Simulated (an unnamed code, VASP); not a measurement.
# AlHO2 (Bohmite) in two plane-wave programs, part 2 of 2

Wanted: the spread between two codes on one cell, functional and k mesh. The cell is taken from a series of runs on this material, whose earlier steps may have relaxed, scaled, displaced or heated it; both programs get it as it stands.

VASP 6.6.1 and the unnamed code.

So far: Starting point; VASP: relaxation of cell and atoms, PBE.

## 3. The unnamed code: relaxation of cell and atoms, PBE

Level of this step: the unnamed code beside VASP: Kohn-Sham DFT, plane waves, PBE (unnamed code).

The unnamed code runs on its default PAW (the set named soft_2) files.

The same cell, functional, mesh and smearing now go to the unnamed code, which takes its cutoff from its data sets.

input.yaml

```yaml
crystal:
  lattice:
    - [1.438, -6.12, 0.0]
    - [1.438, 6.12, 0.0]
    - [0.0, 0.0, 3.709]
  atoms:
    - { symbol: Al, position: [0.3166, 0.6834, 0.25] }
    - { symbol: Al, position: [0.6834, 0.3166, 0.75] }
    - { symbol: H, position: [0.9798, 0.0202, 0.3804] }
    - { symbol: H, position: [0.0202, 0.9798, 0.8804] }
    - { symbol: O, position: [0.7099, 0.2901, 0.2313] }
    - { symbol: O, position: [0.2901, 0.7099, 0.7313] }
    - { symbol: O, position: [0.9182, 0.0818, 0.2344] }
    - { symbol: O, position: [0.0818, 0.9182, 0.7344] }
kpoints:
  mp_grid: { grid: [8, 8, 6] }
hamiltonian:
  xc: pbe
scf:
  occupations: { method: gaussian, width: 0.02 }
output:
  forces: true
  stress: true
  eigenvalues: true
  write_density: true
  write_potential: true
  elf: true
  volumetric_format: npy
relax:
  adjacent_minimum: "off"
  f_tol: 0.005
  max_steps: 60
  cell: { stress_tol: 0.03 }
```

The run is started by

```
$ dft run input.yaml --threads 8 --pin off --max-ram 16384MiB --backend cpu --events-out ev --progress --plain --runs-dir out
```

Numbers of over 12 decimals in the logs are rounded to 6 here.

The program printed:

```text
basis.fft_grid_basis auto: the FFT boxes are laid along the combinations [[1, 1, 0], [0, 1, 0], [0, 0, 1]] of the cell's own vectors, 2.876, 6.287 and 3.709 Å long. The dense box has 20×45×25 points. Along the cell's own vectors, as sized, it would have 45×45×25, 2.25 times as many. Of the 4 symmetry operations that the crystal satisfies within crystal.symmetry.tolerance (time reversal apart; of a slab, those that ke [...]
Engine: dft, aarch64-unknown-linux-gnu
Pseudopotentials: kind: paw
Pseudopotential: Al, paw, valence charge 3, recommended cutoff 420 eV (normal), Al.paw
Pseudopotential: H, paw, valence charge 1, recommended cutoff 420 eV (normal), H.paw
Pseudopotential: O, paw, valence charge 6, recommended cutoff 420 eV (normal), O.paw
Functional definition: PBE
  parameter kappa = 0.804
  parameter beta = 0.066725
  exchange = pbe_x(kappa = kappa, mu = beta*pi^2/3)
  correlation = pbe_c(beta = beta)
Crystal: 8 atoms, lattice volume = 65.283 Å³
Basis set: ecut = 420 eV, 1277 PW (Γ), FFT grids on a1+a2, a2, a3, exchange–correlation on 40×90×50 points (8 copies of the dense FFT grid, shifted against one another)
Bands: 24, of which v1, the nominal top of the filled ones, is band 16 counted from 1 (15 counted from 0)
Symmetry: 4 space group operations
Space group: Cmc21 (ITA 36), of the structure as read, at distance tolerance 4.0e-5 Å
k-points: 84 of 384 (time reversal used)
Non-local potential: Al, projectors of the file, l = 0: 2, l = 1: 2, l = 2: 1
Non-local potential: H, projectors of the file, l = 0: 2, l = 1: 1
Non-local potential: O, projectors of the file, l = 0: 2, l = 1: 2, l = 2: 1
PAW form: soft (Blöchl's): semilocal exchange-correlation on the pseudo side does not see the compensation charge
PAW one-centre angular grid: Al, 110 points (default); XC on 64 Gauss nodes
PAW one-centre angular grid: H, 110 points (default); XC on 64 Gauss nodes
PAW one-centre angular grid: O, 110 points (default); XC on 64 Gauss nodes
Initial density: superposition of atomic densities (neutral atoms: chi_scale 0, normalization atom), corrected by the library's trained network
Initial wavefunctions: pseudopotential atomic-orbital guess
Functional: x = pbe(κ = 0.804, μ = 0.219515), c = pbe(β = 0.066725)
SCF iter   1: F=—  HF=-3384.537973 eV  |F-HF|=—  |Δ(HF+E_count)|=         —  Δρ=1.89e-3  dr2=1.73e-3  ethr=1.77e-3  ⟨swp⟩=6.2  Hψ=10659  notcnv=0  defer=4
preconditioner: auto → none  [insulator: Δε(μ)=5.486 eV  Ē_g=18.156 eV  σ=0.020 eV  W_gap=1.00  n_scr=14 (ndim 8)  ℏωp=26.0 eV  f_vac=0.047  D(μ)=0.00/eV (n_scr^D=0)  ε∞_Penn≈3.1]
SCF iter   2: F=—  HF=-3384.537705 eV  |F-HF|=—  |Δ(HF+E_count)|=   2.68e-4  Δρ=1.03e-3  dr2=2.74e-4  ethr=5.40e-6  ⟨swp⟩=2.7  Hψ=4560  notcnv=0  defer=223
SCF iter   3: F=—  HF=-3384.537399 eV  |F-HF|=—  |Δ(HF+E_count)|=   3.05e-4  Δρ=4.58e-4  dr2=5.51e-5  ethr=8.55e-7  ⟨swp⟩=2.1  Hψ=2903  notcnv=0  defer=223
SCF iter   4: F=—  HF=-3384.537378 eV  |F-HF|=—  |Δ(HF+E_count)|=   2.13e-5  Δρ=1.65e-4  dr2=1.02e-5  ethr=1.72e-7  ⟨swp⟩=2.0  Hψ=3130  notcnv=0  defer=223
SCF iter   5: F=—  HF=-3384.537373 eV  |F-HF|=—  |Δ(HF+E_count)|=   5.29e-6  Δρ=4.13e-5  dr2=5.06e-7  ethr=3.19e-8  ⟨swp⟩=2.2  Hψ=3048  notcnv=0  defer=223
SCF iter   6: F=-3384.537373 eV  HF=-3384.537373 eV  |F-HF|=3.22e-8  |Δ(HF+E_count)|=   1.59e-7  Δρ=1.59e-5  dr2=7.32e-8  ethr=3.13e-10  ⟨swp⟩=14.7  Hψ=15208  notcnv=0
SCF 1 converged in 6 iterations: F = -3384.537373 eV  dr2 = 7.32e-8
  greatest PAW one-centre occupation: 0.863 electrons in one spin orbital (limit 2), on the O atom at site 7 (counted from 0), in its partial waves of l = 0
relax step   1: F+E_penalty+E_count = -3384.53737290 eV  Δ(F+E_penalty+E_count) = +0.000e0 eV  max|allowed force component| = 2.386e0 eV/Å  Δτ_max = 0.0000 Å  P = +9.061 GPa  Ω = 65.283 Å³  (6 SCF iters, dr2 threshold 1.00e-7 eV, accepted)
[...]
relax step  11: F+E_penalty+E_count = -3384.85230763 eV  Δ(F+E_penalty+E_count) = +3.491e-4 eV  max|allowed force component| = 2.385e-3 eV/Å  Δτ_max = 0.0005 Å  P = -0.019 GPa  Ω = 66.105 Å³  energy of the carried Pulay correction = -3.738e-4 eV  (5 SCF iters, dr2 threshold 6.62e-8 eV, accepted)
[...]
relax step  12: F+E_penalty+E_count = -3384.85235244 eV  Δ(F+E_penalty+E_count) = -4.480e-5 eV  max|allowed force component| = 6.386e-4 eV/Å  Δτ_max = 0.0002 Å  P = -0.003 GPa  Ω = 66.097 Å³  energy of the carried Pulay correction = -3.321e-4 eV  (4 SCF iters, dr2 threshold 4.78e-9 eV, accepted)
[...]
relax step  13: F+E_penalty+E_count = -3384.85264440 eV  Δ(F+E_penalty+E_count) = -2.920e-4 eV  max|allowed force component| = 6.388e-4 eV/Å  Δτ_max = 0.0000 Å  P = +0.001 GPa  Ω = 66.097 Å³  stress off target by 1.02e-2 GPa  SCF on the basis re-selected at this cell (its energy is not comparable with the rows above)  (6 SCF iters)
basis re-selected at this cell: Δ(F+E_penalty+E_count) = -2.920e-4 eV, ΔP = +0.004 GPa vs the last step (what re-selecting the basis moved, of the pressure what is left beyond the Pulay correction that the steps carried, after the strain that the cell walked since its last selection, with what the two solves' SCF thresholds leave and, on support functions, any second-order correction that the steps lacked; it is no m [...]
SCF converged after 6 iterations
Free energy (F): -3384.852644 eV
Harris-Foulkes:  -3384.852644 eV  (|F-HF|=8.64e-12)
Internal energy: -3384.852644 eV  (E = F + TS)
E sigma→0 (E₀):  -3384.852644 eV
Fermi energy:    7.495068 eV
--- Per-component energies (eV) ---
  E_band       = -62.593650
  E_kinetic    = 792.440118
  E_local      = -1659.197539  (includes V_loc(G=0)·N_el)
  E_nonlocal   = 213.064537
  E_hartree    = 604.732783
  E_xc         = -397.344499
  E_vxc        = -464.283079  (∫ρ·V_xc dr)
  E_paw        = -1570.286123  (= ΣΔE_a)
  E_vpaw       = -154.091131  (= ΣTr[D̂ρ^β])
  E_aug_tail   = 0.007898  (compensation charges beyond the density's cutoff)
  E_ewald      = -1368.269820
  E_smearing   = -0.000000  (= −TS)
  E_closure    = -0.000000  (closes the sum)
  Σ components = -3384.852644   (vs F -3384.852644, Δ=0.00e0)
--- Forces (eV/Å), atoms counted from 1 ---
  atom   1  Al    -0.00000000    -0.00033368     0.00014597
  atom   2  Al     0.00000000     0.00033368     0.00014597
  atom   3  H     -0.00000000     0.00046421    -0.00048731
  atom   4  H     -0.00000000    -0.00046421    -0.00048731
  atom   5  O     -0.00000000    -0.00063878    -0.00017687
  atom   6  O      0.00000000     0.00063878    -0.00017687
  atom   7  O      0.00000000    -0.00018373     0.00052975
  atom   8  O     -0.00000000     0.00018373     0.00052975
  max |Σ_I F_I| component: 2.31e-5 eV/Å
--- Stress (GPa, compression-positive) ---
        0.010211       0.000000       0.000000
        0.000000      -0.003669       0.000000
        0.000000       0.000000      -0.003265
  P = ⅓ Tr σ = 0.0011 GPa (0.011 kbar)
--- Band table (eV; the first three rows and the last of 84) ---
  k-point 0: bands = [... 12 lower, 3.5795, 4.1440, 4.1880, 4.8840, 10.1027, 13.8419, 14.1060, 14.6973, ... 4 higher]
  k-point 1: bands = [... 12 lower, 3.5524, 3.7032, 4.0522, 4.6838, 10.6975, 14.1455, 14.3282, 14.4744, ... 4 higher]
  k-point 2: bands = [... 12 lower, 3.4985, 3.8285, 3.8865, 4.1827, 11.9079, 13.9114, 14.2243, 14.8102, ... 4 higher]
  k-point 83: bands = [... 12 lower, 3.6592, 3.6592, 4.2883, 4.2883, 13.3839, 13.3839, 14.6247, 14.6247, ... 4 higher]
--- Relaxed structure (11 steps of the walk, 10 accepted, 2 SCFs on fresh bases) ---
  F+E_penalty+E_count = -3384.85264440 eV   max|allowed force component| = 6.388e-4 eV/Å   (the final SCF, on the basis selected at the relaxed cell)
  cell:  # Å, volume = 66.0970 Å³
    - [1.448347, -6.104657, 0.0]
    - [1.448347, 6.104657, 0.0]
    - [0.0, 0.0, 3.737812]
  atoms:
    - { symbol: Al, position: [0.318550, 0.681450, 0.228207] }
    - { symbol: Al, position: [0.681450, 0.318550, 0.728207] }
    - { symbol: H, position: [0.977570, 0.022430, 0.416019] }
    - { symbol: H, position: [0.022430, 0.977570, 0.916019] }
    - { symbol: O, position: [0.709928, 0.290072, 0.228732] }
    - { symbol: O, position: [0.290072, 0.709928, 0.728732] }
    - { symbol: O, position: [0.920830, 0.079170, 0.223142] }
    - { symbol: O, position: [0.079170, 0.920830, 0.723142] }
```

Run time: 31 s. Hardware: 8 threads of Arm Neoverse V1, shared host; peak memory 0.56 GiB.

## 4. Comparison

Known differences besides the potentials themselves: the cutoff is 420 eV in the unnamed code and 600 eV in VASP; the unnamed code adds a Pulay correction to the stress that steers its cell, VASP none. Total energies have different zeros and are not compared.

Compared:

| quantity | unnamed code | VASP | difference |
| --- | --- | --- | --- |
| volume (Å³) | 66.10 | 65.58 | +0.78 % |
| edge a after relaxation, in the typed setting (Å) | 6.274 | 6.239 | +0.57 % |
| edge c after relaxation, in the typed setting (Å) | 3.738 | 3.734 | +0.10 % |

## 5. Results

```yaml
difference_in_volume_relaxation_of_cell_and_atoms_pbe: 0.78 %
```

The difference in volume is 0.78 % (relaxation of cell and atoms, PBE), within the 1.2 % picked in this series as the mark of a large difference, as far as the stopping tolerances let one tell. Such differences can come from data sets, numerical settings and the points named under the comparisons, not from the functional's error against experiment.

[Lines on the potential files, build, host, timing and source positions are cut from VASP's logs without a mark.]

[Logs are printed without paths, hosts, clocks, repeated set-up lines and the standing remarks that a program may print on its own settings, such as how far it seeks lower states.]

[Hosts, paths, dates, database ids (printed as entryN), source tags and the programs' standing remarks are cut or masked in the printed files.]

[VASP runs that did not converge can be left out without a line of their own.]
